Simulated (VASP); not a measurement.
# CrPbO3 (Pm-3m) in VASP: notebook

Runs on CrPbO3. Level: PBEsol+U. Tasks: single point.

Everything below comes from runs of VASP 6.6.1. Logs are shortened: lines on timing, memory, paths and dates and some standing lists are left out, and cuts for length are marked.

### 1 The cell of the first run

Symmetry: Pm-3m, No. 221, cubic system. Conventional cell: a = 3.917 Å, b = 3.917 Å, c = 3.917 Å, α = 90.00°, β = 90.00°, γ = 90.00°. Cr (site symmetry m-3m) has 6 O at 1.96 Å within 2.6 Å. Within 3.7 Å of Pb (site symmetry m-3m) lie 12 O at 2.77 Å and 8 Cr at 3.39 Å. O (site symmetry 4/mmm) has 2 Cr at 1.96 Å within 2.6 Å.

### 2 Single point, PBEsol+U, collinear spin, ferromagnetic start

File INCAR:

```
SYSTEM = CrPbO3
ALGO = Normal ; EDIFF = 1E-6
ENCUT = 520 ; GGA = PS
ISIF = 2 ; ISMEAR = 0
ISPIN = 2 ; LASPH = .True.
LCHARG = .False. ; LDAU = .True.
LDAUJ = 0 0 0 ; LDAUL = 2 -1 -1
LDAUPRINT = 1 ; LDAUTYPE = 2
LDAUU = 1 0 0 ; LMAXMIX = 4
LORBIT = 11 ; LREAL = .False.
LWAVE = .False. ; MAGMOM = 3 0 0 0 0
NBANDS = 34 ; NELM = 150
PREC = Accurate ; SIGMA = 0.1
```

File KPOINTS:

```
k-points
0
Gamma
  6 6 6
  0 0 0
```

File POSCAR:

```
CrPbO3
1.0
    3.9170570000      0.0000000000      0.0000000000
    0.0000000000      3.9170570000      0.0000000000
    0.0000000000      0.0000000000      3.9170570000
Cr Pb O
1 1 3
Direct
    0.0000000000      0.0000000000      0.0000000000
    0.5000000000      0.5000000000      0.5000000000
    0.0000000000      0.0000000000      0.5000000000
    0.0000000000      0.5000000000      0.0000000000
    0.5000000000      0.0000000000      0.0000000000
```

Potentials or basis: VASP PAW PBE potentials, release 64 (Cr_pv, Pb_d, O).

Launch:

```console
> cat potpaw_PBE.64/Cr_pv/POTCAR potpaw_PBE.64/Pb_d/POTCAR potpaw_PBE.64/O/POTCAR > POTCAR
> mpirun -np 1 vasp_std > vasp.out
```

OUTCAR:

```text
SYSTEM = CrPbO3
   EDIFF = 1E-6
   ENCUT = 520
   GGA = PS
   ISIF = 2
   ISMEAR = 0
   ISPIN = 2
   LASPH = .True.
   LORBIT = 11
   LREAL = .False.
   NELM = 150
   PREC = Accurate

 ion  position               nearest neighbor table
   1  0.000  0.000  0.000-   3 1.96   4 1.96   5 1.96   3 1.96   4 1.96   5 1.96   2 3.39   2 3.39
                             2 3.39   2 3.39   2 3.39   2 3.39   2 3.39   2 3.39
   2  0.500  0.500  0.500-   3 2.77   4 2.77   5 2.77   4 2.77   5 2.77   3 2.77   5 2.77   5 2.77
                             3 2.77   4 2.77   4 2.77   3 2.77   1 3.39   1 3.39   1 3.39   1 3.39
   3  0.000  0.000  0.500-   1 1.96   1 1.96   2 2.77   2 2.77   2 2.77   2 2.77
   4  0.000  0.500  0.000-   1 1.96   1 1.96   2 2.77   2 2.77   2 2.77   2 2.77
   5  0.500  0.000  0.000-   1 1.96   1 1.96   2 2.77   2 2.77   2 2.77   2 2.77

  LATTYP: Found a simple cubic cell.
 ALAT       =     3.9170570000

  Lattice vectors:

 A1 = (   3.9170570000,   0.0000000000,   0.0000000000)
 A2 = (   0.0000000000,   3.9170570000,   0.0000000000)
 A3 = (   0.0000000000,   0.0000000000,   3.9170570000)

Analysis of symmetry for initial positions (statically):
=====================================================================
 Subroutine PRICEL returns:
 Original cell was already a primitive cell.

 Routine SETGRP: Setting up the symmetry group for a
 simple cubic supercell.

 Subroutine GETGRP returns: Found 48 space group operations
 (whereof 48 operations were pure point group operations)
 out of a pool of 48 trial point group operations.

The static configuration has the point symmetry O_h .

Analysis of symmetry for dynamics (positions and initial velocities):
=====================================================================
 Subroutine PRICEL returns:
 Original cell was already a primitive cell.

 Routine SETGRP: Setting up the symmetry group for a
 simple cubic supercell.

 Subroutine GETGRP returns: Found 48 space group operations
 (whereof 48 operations were pure point group operations)
 out of a pool of 48 trial point group operations.

The dynamic configuration has the point symmetry O_h .

Analysis of structural, dynamic, and magnetic symmetry:
=====================================================================
 Subroutine PRICEL returns:
 Original cell was already a primitive cell.

 Routine SETGRP: Setting up the symmetry group for a
 simple cubic supercell.

 Subroutine GETGRP returns: Found 48 space group operations
 (whereof 48 operations were pure point group operations)
 out of a pool of 48 trial point group operations.

The overall configuration has the point symmetry O_h .

 Subroutine INISYM returns: Found 48 space group operations
 (whereof 48 operations are pure point group operations),
 and found     1 'primitive' translations

----------------------------------------------------------------------------------------

                                     Primitive cell

  volume of cell :      60.1007

  direct lattice vectors                    reciprocal lattice vectors
     3.917057000  0.000000000  0.000000000     0.255293706  0.000000000  0.000000000
     0.000000000  3.917057000  0.000000000     0.000000000  0.255293706  0.000000000
     0.000000000  0.000000000  3.917057000     0.000000000  0.000000000  0.255293706

  length of vectors
     3.917057000  3.917057000  3.917057000     0.255293706  0.255293706  0.255293706

  position of ions in fractional coordinates (direct lattice)
     0.000000000  0.000000000  0.000000000
     0.500000000  0.500000000  0.500000000
     0.000000000  0.000000000  0.500000000
     0.000000000  0.500000000  0.000000000
     0.500000000  0.000000000  0.000000000

  ion indices of the primitive-cell ions
   primitive index   ion index
                 1           1
[... 93 lines left out ...]
  Fermi-wavevector in a.u.,A,eV,Ry     =   1.475477  2.788248 29.620331  2.177033
  Thomas-Fermi vector in A             =   2.590122
   LORBIT       =     11    0 simple, 1 ext, 2 COOP (PROOUT), +10 PAW based schemes
 LDA+U is selected, type is set to LDAUTYPE =  2
   angular momentum for each species LDAUL =     2   -1   -1
   U (eV)           for each species LDAUU =   1.0  0.0  0.0
   J (eV)           for each species LDAUJ =   0.0  0.0  0.0
   GGA     = PS    functional components
   LHFCALC =     F    Hartree Fock is set to
   AEXX    =    0.0000 exact exchange contribution
   IVDW    =     0    specifies the selected vdW correction
   LEPSILON=     F    determine dielectric tensor
   LRPA    =     F    only Hartree local field effects (RPA)
 spin polarized calculation
 Gauss-broadening in eV      SIGMA  =   0.10
  energy-cutoff  :      520.00
  volume of cell :       60.10
 maximum number of plane-waves:      1647
 NGX is ok and might be reduce to    30
   NGX = 15   NGY = 15   NGZ = 15

atom =   1  type =  1  l = 2

 onsite density matrix

spin component  1

  0.7761 -0.0000  0.0000 -0.0000 -0.0000
 -0.0000  0.7761  0.0000  0.0000  0.0000
  0.0000  0.0000  0.3591  0.0000 -0.0000
 -0.0000  0.0000  0.0000  0.7761  0.0000
 -0.0000  0.0000 -0.0000  0.0000  0.3591

spin component  2

  0.1212 -0.0000 -0.0000  0.0000  0.0000
 -0.0000  0.1212 -0.0000  0.0000 -0.0000
 -0.0000 -0.0000  0.2902 -0.0000  0.0000
  0.0000  0.0000 -0.0000  0.1212 -0.0000
  0.0000 -0.0000  0.0000 -0.0000  0.2902

 occupancies and eigenvectors

  o =  0.1212  v =  0.0000  0.0000  0.0000  0.0000  0.0000  0.9994  0.0131  0.0000 -0.0312 -0.0000      0.0000  0.0000  0.0000  0.0000  0.0000  0.0000  0.0000  0.0000  0.0000  0.0000
  o =  0.1212  v =  0.0000  0.0000  0.0000  0.0000  0.0000  0.0268  0.2591  0.0000  0.9655  0.0000      0.0000  0.0000  0.0000  0.0000  0.0000  0.0000  0.0000  0.0000  0.0000  0.0000
  o =  0.1212  v =  0.0000  0.0000  0.0000  0.0000  0.0000 -0.0207  0.9658 -0.0000 -0.2586  0.0000      0.0000  0.0000  0.0000  0.0000  0.0000  0.0000  0.0000  0.0000  0.0000  0.0000
  o =  0.2902  v =  0.0000  0.0000  0.0000  0.0000  0.0000 -0.0000 -0.0000  0.9988 -0.0000 -0.0486      0.0000  0.0000  0.0000  0.0000  0.0000  0.0000  0.0000  0.0000  0.0000  0.0000
  o =  0.2902  v =  0.0000  0.0000  0.0000  0.0000  0.0000  0.0000 -0.0000  0.0486 -0.0000  0.9988      0.0000  0.0000  0.0000  0.0000  0.0000  0.0000  0.0000  0.0000  0.0000  0.0000
  o =  0.3591  v =  0.0000 -0.0000 -0.9383 -0.0000 -0.3458  0.0000  0.0000  0.0000  0.0000  0.0000      0.0000  0.0000  0.0000  0.0000  0.0000  0.0000  0.0000  0.0000  0.0000  0.0000
  o =  0.3591  v =  0.0000 -0.0000 -0.3458 -0.0000  0.9383  0.0000  0.0000  0.0000  0.0000  0.0000      0.0000  0.0000  0.0000  0.0000  0.0000  0.0000  0.0000  0.0000  0.0000  0.0000
  o =  0.7761  v =  1.0000  0.0000  0.0000  0.0000  0.0000  0.0000  0.0000  0.0000  0.0000  0.0000      0.0000  0.0000  0.0000  0.0000  0.0000  0.0000  0.0000  0.0000  0.0000  0.0000
  o =  0.7761  v =  0.0000 -0.4672 -0.0000  0.8842 -0.0000  0.0000  0.0000  0.0000  0.0000  0.0000      0.0000  0.0000  0.0000  0.0000  0.0000  0.0000  0.0000  0.0000  0.0000  0.0000
  o =  0.7761  v =  0.0000 -0.8842  0.0000 -0.4672 -0.0000  0.0000  0.0000  0.0000  0.0000  0.0000      0.0000  0.0000  0.0000  0.0000  0.0000  0.0000  0.0000  0.0000  0.0000  0.0000

 number of electron      44.0000000 magnetization       1.9998814

 Free energy of the ion-electron system (eV)
  ---------------------------------------------------
  ext. energy  EPLUGINS =         0.00000000
  ---------------------------------------------------
  free energy    TOTEN  =       -36.69901234 eV

  energy without entropy =      -36.68356195  energy(sigma->0) =      -36.69128714

 E-fermi :   6.4466     XC(G=0): -11.9515

 val. band max:        6.4275648478   @ k =   0.5000   0.1667   0.1667
 cond. band min:       6.4481161981   @ k =   0.5000   0.5000   0.3333
 fundamental gap:      0.0205513503
 Fermi energy:         6.4466378587

 spin component 1

 k-point     1 :       0.0000    0.0000    0.0000
  band No.  band energies     occupation
      1     -38.2225      1.00000
      2     -38.2225      1.00000
      3     -38.2225      1.00000
      4     -12.2243      1.00000
      5     -10.8014      1.00000
      6     -10.8014      1.00000
[... 729 lines left out ...]
     33      16.8576      0.00000
     34      21.0335      0.00000
 Fermi energy:         6.4466378587

 spin component 2

 k-point     1 :       0.0000    0.0000    0.0000
  band No.  band energies     occupation
      1     -35.9835      1.00000
      2     -35.9835      1.00000
      3     -35.9835      1.00000
      4     -12.2615      1.00000
      5     -10.8576      1.00000
      6     -10.8576      1.00000
[... 729 lines left out ...]
     33      17.1338      0.00000
     34      21.3129      0.00000

------------------------ aborting loop because EDIFF is reached ----------------------------------------

  FORCE on cell =-STRESS in cart. coord.  units (eV):
  Direction    XX          YY          ZZ          XY          YZ          ZX
  --------------------------------------------------------------------------------------
  -------------------------------------------------------------------------------------
  Total       -4.0747159     -4.0747159     -4.0747159     -0.0000000     -0.0000000      0.0000000
  in kB     -108.6246124   -108.6246124   -108.6246124     -0.0000000     -0.0000000      0.0000000
  external PRESSURE =    -108.6246124 kB  Pullay stress =       0.0000000 kB

 VOLUME and BASIS-vectors are now :
 -----------------------------------------------------------------------------
  energy-cutoff  :      520.00
  volume of cell :       60.10
      direct lattice vectors                 reciprocal lattice vectors
     3.917057000  0.000000000  0.000000000     0.255293706  0.000000000  0.000000000
     0.000000000  3.917057000  0.000000000     0.000000000  0.255293706  0.000000000
     0.000000000  0.000000000  3.917057000     0.000000000  0.000000000  0.255293706

 POSITION                                       TOTAL-FORCE (eV/Angst)
 -----------------------------------------------------------------------------------
      0.00000      0.00000      0.00000         0.000000      0.000000      0.000000
      1.95853      1.95853      1.95853         0.000000      0.000000      0.000000
      0.00000      0.00000      1.95853         0.000000      0.000000      0.000000
      0.00000      1.95853      0.00000         0.000000      0.000000      0.000000
      1.95853      0.00000      0.00000         0.000000      0.000000      0.000000
 -----------------------------------------------------------------------------------
    total drift:                                0.000000     -0.000000      0.000000

  FREE ENERGIE OF THE ION-ELECTRON SYSTEM (eV)
  ---------------------------------------------------
  free  energy   TOTEN  =       -36.6990123368 eV

  energy  without entropy=      -36.6835619456  energy(sigma->0) =      -36.69128714

 total charge

# of ion       s       p       d       tot
------------------------------------------
    1        0.318   6.393   3.955  10.666
    2        1.496   0.361   9.862  11.719
    3        1.565   3.387   0.000   4.952
    4        1.565   3.387   0.000   4.952
    5        1.565   3.387   0.000   4.952
--------------------------------------------------
tot          6.509  16.914  13.817  37.241

 magnetization (x)

# of ion       s       p       d       tot
------------------------------------------
    1        0.008   0.014   2.100   2.122
    2       -0.033   0.015  -0.001  -0.019
    3       -0.002  -0.060   0.000  -0.062
    4       -0.002  -0.060   0.000  -0.062
    5       -0.002  -0.060   0.000  -0.062
--------------------------------------------------
tot         -0.030  -0.151   2.099   1.918
```

Run time: 40 s. Hardware: 1 thread of Intel Xeon 6975P-C (Granite Rapids), shared host; peak memory 0.22 GiB.

Results:

```yaml
Free_energy: -36.6990 eV
Pressure: -10.9 GPa
Band_gap_on_the_k_mesh: zero (filled and empty bands overlap)
Net_moment: 2.00 μB per cell
Site_moments: Cr +2.12; Pb -0.02; O -0.06 μB
Valence_electrons_inside_the_program's_atomic_spheres: Cr 10.67; Pb 11.72; O 4.95
```

Eigenvalues of the final occupation matrices:
| site | spin | trace | eigenvalues |
| --- | --- | --- | --- |
| site 1 d | 1 | 3.05 | 0.36 0.36 0.78 0.78 0.78 |
| site 1 d | 2 | 0.94 | 0.12 0.12 0.12 0.29 0.29 |

Caveat: the cell stands under tension; the PAW data sets were made with another functional, which shifts forces and pressure a little; spin-orbit coupling is left out, which moves the levels of the heavy elements; a cell with one magnetic atom can't hold antiferromagnetic order, which such compounds often take. The state reached can hang on the start; a lower one may exist.

### 3 Single point, PBEsol+U, collinear spin, ferromagnetic start

File INCAR:

```
SYSTEM = CrPbO3
PREC = Accurate
ENCUT = 520
EDIFF = 1E-6
ISMEAR = 0
SIGMA = 0.1
LREAL = .False.
LASPH = .True.
NELM = 150
ALGO = Normal
ISIF = 2
LWAVE = .False.
LCHARG = .False.
ISPIN = 2
MAGMOM = 3 0 0 0 0
LORBIT = 11
LMAXMIX = 4
LDAU = .True.
LDAUTYPE = 2
LDAUL = 2 -1 -1
LDAUU = 3 0 0
LDAUJ = 0 0 0
LDAUPRINT = 1
GGA = PS
NBANDS = 34
```

File KPOINTS:

```
regular mesh
0
Gamma
  6 6 6
  0 0 0
```

POSCAR is that of step 2.

Potentials or basis: VASP PAW PBE potentials, release 64 (Cr_pv, Pb_d, O).

Launch:

```console
> cat potpaw_PBE.64/Cr_pv/POTCAR potpaw_PBE.64/Pb_d/POTCAR potpaw_PBE.64/O/POTCAR > POTCAR
> mpirun -np 1 vasp_std > vasp.out
```

OUTCAR:

```text
SYSTEM = CrPbO3
   PREC = Accurate
   ENCUT = 520
   EDIFF = 1E-6
   ISMEAR = 0
   LREAL = .False.
   LASPH = .True.
   NELM = 150
   ISIF = 2
   ISPIN = 2
   LORBIT = 11
   GGA = PS

 ion  position               nearest neighbor table
   1  0.000  0.000  0.000-   3 1.96   4 1.96   5 1.96   3 1.96   4 1.96   5 1.96   2 3.39   2 3.39
                             2 3.39   2 3.39   2 3.39   2 3.39   2 3.39   2 3.39
   2  0.500  0.500  0.500-   3 2.77   4 2.77   5 2.77   4 2.77   5 2.77   3 2.77   5 2.77   5 2.77
                             3 2.77   4 2.77   4 2.77   3 2.77   1 3.39   1 3.39   1 3.39   1 3.39
   3  0.000  0.000  0.500-   1 1.96   1 1.96   2 2.77   2 2.77   2 2.77   2 2.77
[... 1749 lines left out ...]

 POSITION                                       TOTAL-FORCE (eV/Angst)
 -----------------------------------------------------------------------------------
      0.00000      0.00000      0.00000         0.000000      0.000000      0.000000
      1.95853      1.95853      1.95853         0.000000      0.000000      0.000000
      0.00000      0.00000      1.95853         0.000000      0.000000      0.000000
      0.00000      1.95853      0.00000         0.000000      0.000000      0.000000
      1.95853      0.00000      0.00000         0.000000      0.000000      0.000000
 -----------------------------------------------------------------------------------
    total drift:                                0.000000     -0.000000      0.000000

  FREE ENERGIE OF THE ION-ELECTRON SYSTEM (eV)
  ---------------------------------------------------
  free  energy   TOTEN  =       -35.0805215808 eV

  energy  without entropy=      -35.0676222070  energy(sigma->0) =      -35.07407189

 total charge

# of ion       s       p       d       tot
------------------------------------------
    1        0.319   6.396   3.942  10.656
    2        1.476   0.369   9.862  11.707
    3        1.566   3.392   0.000   4.957
    4        1.566   3.392   0.000   4.957
    5        1.566   3.392   0.000   4.957
--------------------------------------------------
tot          6.492  16.941  13.804  37.236

 magnetization (x)

# of ion       s       p       d       tot
------------------------------------------
    1        0.010   0.017   2.368   2.395
    2       -0.059   0.016  -0.002  -0.045
    3       -0.003  -0.127   0.000  -0.130
    4       -0.003  -0.127   0.000  -0.130
    5       -0.003  -0.127   0.000  -0.130
--------------------------------------------------
tot         -0.060  -0.348   2.366   1.959
```

Run time: 40 s. Hardware: 1 thread of Intel Xeon 6975P-C (Granite Rapids), shared host; peak memory 0.22 GiB.

What came out:

- Free energy: -35.0805 eV
- Pressure: -8.4 GPa
- Band gap on the k mesh: zero (filled and empty bands overlap)
- Net moment: 2.00 μB per cell
- Site moments: Cr +2.40; Pb -0.04; O -0.13 μB
- Valence electrons inside the program's atomic spheres: Cr 10.66; Pb 11.71; O 4.96

Eigenvalues of the final occupation matrices:
```
    site  spin  trace               eigenvalues
site 1 d     1   3.17  0.35 0.35 0.83 0.83 0.83
site 1 d     2   0.80  0.09 0.09 0.09 0.27 0.27
```

Caveat: the cell stands under tension; the PAW data sets were made with another functional, which shifts forces and pressure a little; spin-orbit coupling is left out, which moves the levels of the heavy elements; a cell with one magnetic atom can't hold antiferromagnetic order, which such compounds often take.
